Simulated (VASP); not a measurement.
# Lattice of SiOs, functional by functional, part 2 of 2

How much does the relaxed cell of SiOs depend on the functional? The starting structure is a computed structure from the Materials Project. The first relaxation on each setting starts from this cell expanded by 3 % in volume.

VASP 6.6.1.

Results so far: PBEsol 12.69 Å³ an atom; LDA 12.51 Å³ an atom; PBE 12.98 Å³ an atom; PBEsol + D3(BJ) 12.40 Å³ an atom.

**6. Relaxation with r2SCAN**

Level of this step: r2SCAN; plane waves and PAW (Os, Si) (VASP).

r2SCAN adds the kinetic-energy density, costs more than a GGA and is run with LASPH. This run starts from the cell of an earlier relaxation, which isn't shown; the restart sets up the plane waves anew.

INCAR reads:

```
SYSTEM = SiOs
PREC = Accurate
ENCUT = 450
EDIFF = 1E-06
NELM = 100
ISMEAR = 0
SIGMA = 0.05
LREAL = .FALSE.
ALGO = Normal
METAGGA = R2SCAN
LASPH = .TRUE.
NBANDS = 12
LORBIT = 11
LWAVE = .FALSE.
LCHARG = .FALSE.
KPAR = 4
IBRION = 2
NSW = 50
ISIF = 3
EDIFFG = -0.006
```

POSCAR reads:

```
SiOs
1.0
    2.9393899888      0.0000000000      0.0000000000
    0.0000000000      2.9393899888      0.0000000000
    0.0000000000      0.0000000000      2.9393899888
Os Si
1 1
Direct
    0.0000000000      0.0000000000      0.0000000000
    0.5000000000      0.5000000000      0.5000000000
```

KPOINTS reads:

```
Automatic mesh
0
Gamma
12 12 12
0 0 0
```

Potentials, in the order of the species: Os and Si (PBE family, release 64).

Started as:

```
$ mpirun -np 4 vasp_std
```

The program printed:

```text
[banner, memory and clock lines left out]
running    4 mpi-ranks, on    1 nodes
[...]
[... a notice as in an earlier step ...]

 LDA part: xc-table for (None), standard interpolation
 POSCAR, INCAR and KPOINTS ok, starting setup
[...]
entering main loop
       N       E                     dE             d eps       ncg     rms          rms(c)
DAV:   1    -0.643061780268E+01   -0.64306E+01   -0.54237E+03  2228   0.834E+02
DAV:   2    -0.620822608450E+02   -0.55652E+02   -0.49268E+02  2124   0.221E+02
DAV:   3    -0.642733959481E+02   -0.21911E+01   -0.21607E+01  2488   0.364E+01
DAV:   4    -0.642906060237E+02   -0.17210E-01   -0.17193E-01  2288   0.367E+00
[...]
DAV:   9    -0.624777707056E+02    0.16718E-03   -0.12112E-03  2232   0.288E-01    0.124E-01
DAV:  10    -0.624779010656E+02   -0.13036E-03   -0.12405E-04  2328   0.111E-01    0.949E-03
DAV:  11    -0.624779005744E+02    0.49122E-06   -0.53987E-06  2320   0.200E-02
   1 F= -.62477901E+02 E0= -.62477446E+02  d E =-.624779E+02
[...]
reached required accuracy - stopping structural energy minimisation
```

It took 15 s on 4 MPI ranks of AMD EPYC 7R13 (Zen 3), shared host; peak memory 0.46 GiB.

OUTCAR, selected parts (step 6):

```text
  Total       -0.0020438     -0.0020438     -0.0020438      0.0000000     -0.0000000      0.0000000
  in kB       -0.1289374     -0.1289374     -0.1289374      0.0000000     -0.0000000      0.0000000
  external PRESSURE =      -0.1289374 kB  Pullay stress =       0.0000000 kB

 POSITION                                       TOTAL-FORCE (eV/Angst)
 -----------------------------------------------------------------------------------
      0.00000      0.00000      0.00000         0.000000      0.000000      0.000000
      1.46969      1.46969      1.46969         0.000000      0.000000      0.000000
 -----------------------------------------------------------------------------------
    total drift:                               -0.000000      0.000000     -0.000000

  FREE ENERGIE OF THE ION-ELECTRON SYSTEM (eV)
  ---------------------------------------------------
  free  energy   TOTEN  =       -62.4779005744 eV

  energy  without entropy=      -62.4769920204  energy(sigma->0) =      -62.47744630

[... 2 parts as in an earlier step ...]

[... 2 further parts left out ...]
[key lines of the parts left out:]
E-fermi :  11.2274
```

With r2SCAN the relaxed cell holds 12.698 Å³ an atom, +0.16 % against the starting cell, with a = 2.939 Å. That is +0.09 % from PBEsol.

**7. Relaxation with r2SCAN + rVV10**

rVV10 adds a nonlocal correlation energy for dispersion. This run starts from the cell of an earlier relaxation, which isn't shown; the restart sets up the plane waves anew.

Changes to INCAR since step 6:

```diff
@@ -10,2 +10,6 @@
 METAGGA = R2SCAN
+LUSE_VDW = .TRUE.
+IVDW_NL = 2
+BPARAM = 11.95
+CPARAM = 0.0093
 LASPH = .TRUE.
```

POSCAR reads:

```
SiOs
1.0
    2.9362183405      0.0000000000      0.0000000000
    0.0000000000      2.9362183405      0.0000000000
    0.0000000000      0.0000000000      2.9362183405
Os Si
1 1
Direct
    0.0000000000      0.0000000000      0.0000000000
    0.5000000000      0.5000000000      0.5000000000
```

KPOINTS is that of step 6.

Started as:

```
$ mpirun -np 4 vasp_std
```

The program printed:

```text
[banner, memory and clock lines left out]
running    4 mpi-ranks, on    1 nodes
[...]
|                                                                             |
|               ----> ADVICE to this user running VASP <----                  |
|                                                                             |
|     You have switched on vdW-DFT.                                           |
|     This routine was written and supplied by Jiri Klimes. We recommend      |
|     that you carefully read and cite the following publications:            |
|       J. Klimes, D.R. Bowler, A. Michelides                                 |
|          J. Phys.: Cond Matt. 22 022201 (2010)                              |
|       J. Klimes, D.R. Bowler, A. Michelides                                 |
|          Phys. Rev. B. 83, 195131 (2011)                                    |
|     and references therein.                                                 |
|                                                                             |

[...]
DAV:   9    -0.623316771807E+02    0.20515E-03   -0.12849E-03  2232   0.293E-01    0.126E-01
Total rVV10 correction in eV:      0.1457379    17.3134885
Total rVV10 correction in eV:      0.1457379    17.3134885
Total rVV10 correction in eV:      0.1457379    17.3134885
Total rVV10 correction in eV:      0.1457379    17.3134885
DAV:  10    -0.623318041267E+02   -0.12695E-03   -0.12005E-04  2324   0.109E-01    0.102E-02
Total rVV10 correction in eV:      0.1457498    17.3134885
Total rVV10 correction in eV:      0.1457498    17.3134885
Total rVV10 correction in eV:      0.1457498    17.3134885
Total rVV10 correction in eV:      0.1457498    17.3134885
DAV:  11    -0.623318035202E+02    0.60646E-06   -0.53259E-06  2324   0.195E-02
Total rVV10 correction in eV:      0.1457471    17.3134885
Total rVV10 correction in eV:      0.1457471    17.3134885
Total rVV10 correction in eV:      0.1457471    17.3134885
Total rVV10 correction in eV:      0.1457471    17.3134885
Total rVV10 correction in eV:      0.1457488    17.3134885
Total rVV10 correction in eV:      0.1457488    17.3134885
Total rVV10 correction in eV:      0.1457488    17.3134885
Total rVV10 correction in eV:      0.1457488    17.3134885
   1 F= -.62331804E+02 E0= -.62331368E+02  d E =-.623318E+02
[...]
reached required accuracy - stopping structural energy minimisation
```

It took 20 s on 4 MPI ranks; peak memory 0.66 GiB; 69 s of CPU time.

OUTCAR, selected parts (step 7):

```text
  Total       -0.0041786     -0.0041786     -0.0041786      0.0000000      0.0000000     -0.0000000
  in kB       -0.2644726     -0.2644726     -0.2644726      0.0000000      0.0000000     -0.0000000
  external PRESSURE =      -0.2644726 kB  Pullay stress =       0.0000000 kB

 POSITION                                       TOTAL-FORCE (eV/Angst)
 -----------------------------------------------------------------------------------
      0.00000      0.00000      0.00000         0.000000      0.000000      0.000000
      1.46811      1.46811      1.46811         0.000000      0.000000      0.000000
 -----------------------------------------------------------------------------------
    total drift:                               -0.000000      0.000000     -0.000000

  FREE ENERGIE OF THE ION-ELECTRON SYSTEM (eV)
  ---------------------------------------------------
  free  energy   TOTEN  =       -62.3318035202 eV

  energy  without entropy=      -62.3309327194  energy(sigma->0) =      -62.33136812

[... 2 parts as in an earlier step ...]

[... 2 further parts left out ...]
[key lines of the parts left out:]
E-fermi :  11.2742
```

With r2SCAN + rVV10 the relaxed cell holds 12.657 Å³ an atom, -0.16 % against the starting cell, with a = 2.936 Å. That is -0.24 % from PBEsol.

**8. The runs compared**

| level | volume (Å³/atom) | against the starting cell (%) | a (Å) | pressure left (GPa) | core minutes |
| --- | --- | --- | --- | --- | --- |
| PBEsol | 12.687 | 0.08 | 2.9385 | -0.01 | 1.39 |
| LDA | 12.513 | -1.3 | 2.925 | -0.04 | 1.25 |
| PBE | 12.981 | 2.39 | 2.961 | 0.01 | 0.867 |
| PBEsol + D3(BJ) | 12.397 | -2.21 | 2.916 | 0.03 | 1.99 |
| r2SCAN | 12.698 | 0.16 | 2.9394 | -0.01 | 5.17 |
| r2SCAN + rVV10 | 12.657 | -0.16 | 2.9362 | -0.03 | 7.73 |

Core minutes are wall time times ranks, summed over the relaxations behind a row (those for a bulk modulus apart), on shared hosts.

**9. Summary of results**

| Quantity | Value |
| --- | --- |
| volume, PBEsol | 12.69 Å³/atom |
| volume, LDA | 12.51 Å³/atom |
| volume, PBE | 12.98 Å³/atom |
| volume, PBEsol + D3(BJ) | 12.40 Å³/atom |
| volume, r2SCAN | 12.70 Å³/atom |
| volume, r2SCAN + rVV10 | 12.66 Å³/atom |

In words: Across 6 levels the volume of SiOs spans 4.7 %, from 12.40 Å³ an atom (PBEsol + D3(BJ)) to 12.98 Å³ (PBE). Adding D3(BJ) to PBEsol changes the volume by -2.3 %. Adding rVV10 to r2SCAN changes the volume by -0.3 %. Spin-orbit coupling is left out of all runs, which can matter with elements this heavy. All runs keep the symmetry of the start, so they can't find a distortion of lower symmetry. Further runs on this material are not shown.

[Lines on the potential files, build, host, timing and source positions are cut from VASP's logs without a mark.]

[Logs are printed without paths, hosts, clocks, repeated set-up lines and the standing remarks that a program may print on its own settings, such as how far it seeks lower states.]

[Hosts, paths, dates, database ids (printed as entryN), source tags and the programs' standing remarks are cut or masked in the printed files.]
